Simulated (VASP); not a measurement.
# CaP2Ru2 (I4/mmm) in VASP: a series of runs, part 2 of 2

VASP 6.6.1. The steps go on from the part before.

## 3. Single point, PBEsol

This run uses another cell than the first one, of 18.21 Å³/atom.

Contents of INCAR:

```
PREC = Accurate ; ENCUT = 520
EDIFF = 1E-7 ; ISMEAR = 1
SIGMA = 0.15 ; LREAL = False
LASPH = True ; NELM = 80
ALGO = Normal ; ISIF = 2
LWAVE = False ; LCHARG = True
GGA = PS ; LELF = True
LVHAR = True ; NBANDS = 32
```

Contents of KPOINTS:

```
regular mesh
0
Gamma
  9 9 9
```

Contents of POSCAR:

```
CaP2Ru2
1.0
   -2.1011925863      2.1011925863      5.1547664782
    2.1011925863     -2.1011925863      5.1547664782
    2.1011925863      2.1011925863     -5.1547664782
Ca P Ru
1 2 2
Direct
    0.0000000000      0.0000000000      0.0000000000
    0.6357110000      0.6357110000      0.0000000000
    0.3642890000      0.3642890000      0.0000000000
    0.7500000000      0.2500000000      0.5000000000
    0.2500000000      0.7500000000      0.5000000000
```

Potentials or basis: VASP PAW PBE potentials, release 64 (Ca_sv, P, Ru_pv).

The run is started by

```
> cat potpaw_PBE.64/Ca_sv/POTCAR potpaw_PBE.64/P/POTCAR potpaw_PBE.64/Ru_pv/POTCAR > POTCAR
> mpirun -np 1 vasp_std > vasp.out
```

OUTCAR:

```text
PREC = Accurate
   ENCUT = 520
   EDIFF = 1E-7
   ISMEAR = 1
   LREAL = False
   LASPH = True
   NELM = 80
   ISIF = 2
   GGA = PS

 ion  position               nearest neighbor table
   1  0.000  0.000  0.000-
   2  0.636  0.636  0.000-   5 2.41   4 2.41   4 2.41   5 2.41   3 2.80
   3  0.364  0.364  0.000-   4 2.41   5 2.41   5 2.41   4 2.41   2 2.80
   4  0.750  0.250  0.500-   3 2.41   2 2.41   3 2.41   2 2.41   5 2.97   5 2.97   5 2.97   5 2.97

   5  0.250  0.750  0.500-   3 2.41   2 2.41   3 2.41   2 2.41   4 2.97   4 2.97   4 2.97   4 2.97

  LATTYP: Found a body centered tetragonal cell.
 ALAT       =     4.2023851726
 C/A-ratio  =     2.4532575033

  Lattice vectors:

 A1 = (  -2.1011925863,   2.1011925863,   5.1547664782)
 A2 = (   2.1011925863,  -2.1011925863,   5.1547664782)
 A3 = (   2.1011925863,   2.1011925863,  -5.1547664782)

Analysis of symmetry for initial positions (statically):
=====================================================================
 Subroutine PRICEL returns:
 Original cell was already a primitive cell.

 Routine SETGRP: Setting up the symmetry group for a
 body centered tetragonal supercell.

 Subroutine GETGRP returns: Found 16 space group operations
 (whereof 16 operations were pure point group operations)
 out of a pool of 16 trial point group operations.

The static configuration has the point symmetry D_4h.

Analysis of symmetry for dynamics (positions and initial velocities):
=====================================================================
 Subroutine PRICEL returns:
 Original cell was already a primitive cell.

 Routine SETGRP: Setting up the symmetry group for a
 body centered tetragonal supercell.

 Subroutine GETGRP returns: Found 16 space group operations
 (whereof 16 operations were pure point group operations)
 out of a pool of 16 trial point group operations.

The dynamic configuration has the point symmetry D_4h.

[... 125 lines left out ...]
  volume/ion in A,a.u.               =      18.21       122.86
  Fermi-wavevector in a.u.,A,eV,Ry     =   1.322579  2.499312 23.799523  1.749216
  Thomas-Fermi vector in A             =   2.452250
   LORBIT       =      0    0 simple, 1 ext, 2 COOP (PROOUT), +10 PAW based schemes
   GGA     = PS    functional components
   LHFCALC =     F    Hartree Fock is set to
   AEXX    =    0.0000 exact exchange contribution
   IVDW    =     0    specifies the selected vdW correction
   LEPSILON=     F    determine dielectric tensor
   LRPA    =     F    only Hartree local field effects (RPA)
 non-spin polarized calculation
 Methfessel and Paxton  Order N= 1 SIGMA  =   0.15
  energy-cutoff  :      520.00
  volume of cell :       91.03
 maximum number of plane-waves:      2467
 NGX is ok and might be reduce to    48
   NGX = 23   NGY = 23   NGZ = 23

 number of electron      48.0000003 magnetization

 Free energy of the ion-electron system (eV)
  ---------------------------------------------------
  ext. energy  EPLUGINS =         0.00000000
  ---------------------------------------------------
  free energy    TOTEN  =       -38.21249508 eV

  energy without entropy =      -38.21348647  energy(sigma->0) =      -38.21282554

 E-fermi :   7.5748     XC(G=0): -11.1851

 val. band max:        7.5360285872   @ k =   0.4444   0.3333   0.0000
 cond. band min:       7.5893993254   @ k =  -0.4444   0.2222  -0.0000
 fundamental gap:      0.0533707382
 Fermi energy:         7.5748202800

 k-point     1 :       0.0000    0.0000    0.0000
  band No.  band energies     occupation
      1     -35.1160      2.00000
      2     -35.1160      2.00000
      3     -34.9219      2.00000
      4     -34.9219      2.00000
      5     -34.7976      2.00000
      6     -34.7502      2.00000
[... 829 lines left out ...]
     31      12.1045      0.00000
     32      12.3561      0.00000

 [... further k-points ...]

------------------------ aborting loop because EDIFF is reached ----------------------------------------

  FORCE on cell =-STRESS in cart. coord.  units (eV):
  Direction    XX          YY          ZZ          XY          YZ          ZX
  --------------------------------------------------------------------------------------
  -------------------------------------------------------------------------------------
  Total      -10.2442884    -10.2442884     -7.3573132      0.0000000     -0.0000000      0.0000000
  in kB     -180.2983176   -180.2983176   -129.4878794      0.0000000     -0.0000000      0.0000000
  external PRESSURE =    -163.3615048 kB  Pullay stress =       0.0000000 kB

 VOLUME and BASIS-vectors are now :
 -----------------------------------------------------------------------------
  energy-cutoff  :      520.00
  volume of cell :       91.03
      direct lattice vectors                 reciprocal lattice vectors
    -2.101192586  2.101192586  5.154766478     0.000000000  0.237960101  0.096997604
     2.101192586 -2.101192586  5.154766478     0.237960101  0.000000000  0.096997604
     2.101192586  2.101192586 -5.154766478     0.237960101  0.237960101  0.000000000

 POSITION                                       TOTAL-FORCE (eV/Angst)
 -----------------------------------------------------------------------------------
      0.00000      0.00000      0.00000        -0.000000     -0.000000     -0.000000
      0.00000      0.00000      6.55388         0.000000      0.000000      1.148976
      0.00000      0.00000      3.75565        -0.000000     -0.000000     -1.148976
      0.00000      2.10119      2.57738        -0.000000     -0.000000     -0.000000
      2.10119      0.00000      2.57738        -0.000000     -0.000000     -0.000000
 -----------------------------------------------------------------------------------
    total drift:                                0.000000     -0.000000      0.000000

  FREE ENERGIE OF THE ION-ELECTRON SYSTEM (eV)
  ---------------------------------------------------
  free  energy   TOTEN  =       -38.2124950801 eV

  energy  without entropy=      -38.2134864742  energy(sigma->0) =      -38.21282554
```

OSZICAR:

```text
N       E                     dE             d eps       ncg     rms          rms(c)
DAV:   1     0.461224464328E+03    0.46122E+03   -0.26226E+04  4864   0.149E+03
DAV:   2    -0.197551558527E+02   -0.48098E+03   -0.46346E+03  5256   0.427E+02
DAV:   3    -0.389138144006E+02   -0.19159E+02   -0.18668E+02  6800   0.813E+01
DAV:   4    -0.395928525094E+02   -0.67904E+00   -0.67656E+00  7480   0.119E+01
DAV:   5    -0.396025806559E+02   -0.97281E-02   -0.97232E-02  6384   0.144E+00    0.193E+01
DAV:   6    -0.386931532786E+02    0.90943E+00   -0.94470E+00  5888   0.191E+01    0.594E+00
DAV:   7    -0.382916866777E+02    0.40147E+00   -0.24147E+00  5712   0.101E+01    0.520E+00
DAV:   8    -0.382168561983E+02    0.74830E-01   -0.31616E-01  5904   0.353E+00    0.857E-01
DAV:   9    -0.382130438107E+02    0.38124E-02   -0.33382E-02  7024   0.913E-01    0.289E-01
DAV:  10    -0.382124541747E+02    0.58964E-03   -0.33030E-03  6352   0.342E-01    0.145E-01
DAV:  11    -0.382124806767E+02   -0.26502E-04   -0.42186E-04  6152   0.992E-02    0.595E-02
DAV:  12    -0.382124960872E+02   -0.15410E-04   -0.39663E-05  6264   0.353E-02    0.186E-02
DAV:  13    -0.382124949938E+02    0.10934E-05   -0.10720E-05  6616   0.184E-02    0.633E-03
DAV:  14    -0.382124950801E+02   -0.86361E-07   -0.77771E-07  5624   0.445E-03
   1 F= -.38212495E+02 E0= -.38212826E+02  d E =0.991394E-03
```

stdout:

```text
POSCAR found type information on POSCAR CaP Ru
 POSCAR found :  3 types and       5 ions
 scaLAPACK will be used
 -----------------------------------------------------------------------------
|                                                                             |
|                                                                             |
|     You enforced a specific xc type in the INCAR file but a different       |
|     I HOPE YOU KNOW WHAT YOU ARE DOING!                                     |
|                                                                             |
 -----------------------------------------------------------------------------

 LDA part: xc-table for (Slater+PW92), standard interpolation
 POSCAR, INCAR and KPOINTS ok, starting setup
 FFT: planning ... GRIDC
 FFT: planning ... GRID_SOFT
 FFT: planning ... GRID
 WAVECAR not read
 entering main loop
```

Run time: 9.4 min. Hardware: 1 thread of Intel Xeon 8259CL, shared host; peak memory 0.46 GiB.

Results:

```
Free energy            : -38.2125 eV
Pressure               : -16.3 GPa
Largest force          : 1.149 eV/Å
Band gap on the k mesh : zero (bands 24 and 25 overlap by 1.66 eV)
```

Forces in eV/Å, atoms in the order of the input:
```
Ca   0.000  0.000  0.000
P    0.000  0.000  1.149
P    0.000  0.000 -1.149
Ru   0.000  0.000  0.000
Ru   0.000  0.000  0.000
```

Stress tensor (GPa, compression positive):
```
-18.03   0.00   0.00
  0.00 -18.03   0.00
  0.00   0.00 -12.95
```

Levels at points of the mesh, in eV from the Fermi level:
```tsv
k point	band 22	band 23	band 24	band 25	band 26	band 27
(0.00, 0.00, 0.00)	-0.57	-0.31	-0.31	0.87	1.03	2.15
```

Caveat: the cell stands under tension; the PAW data sets were made with another functional, which shifts forces and pressure a little.
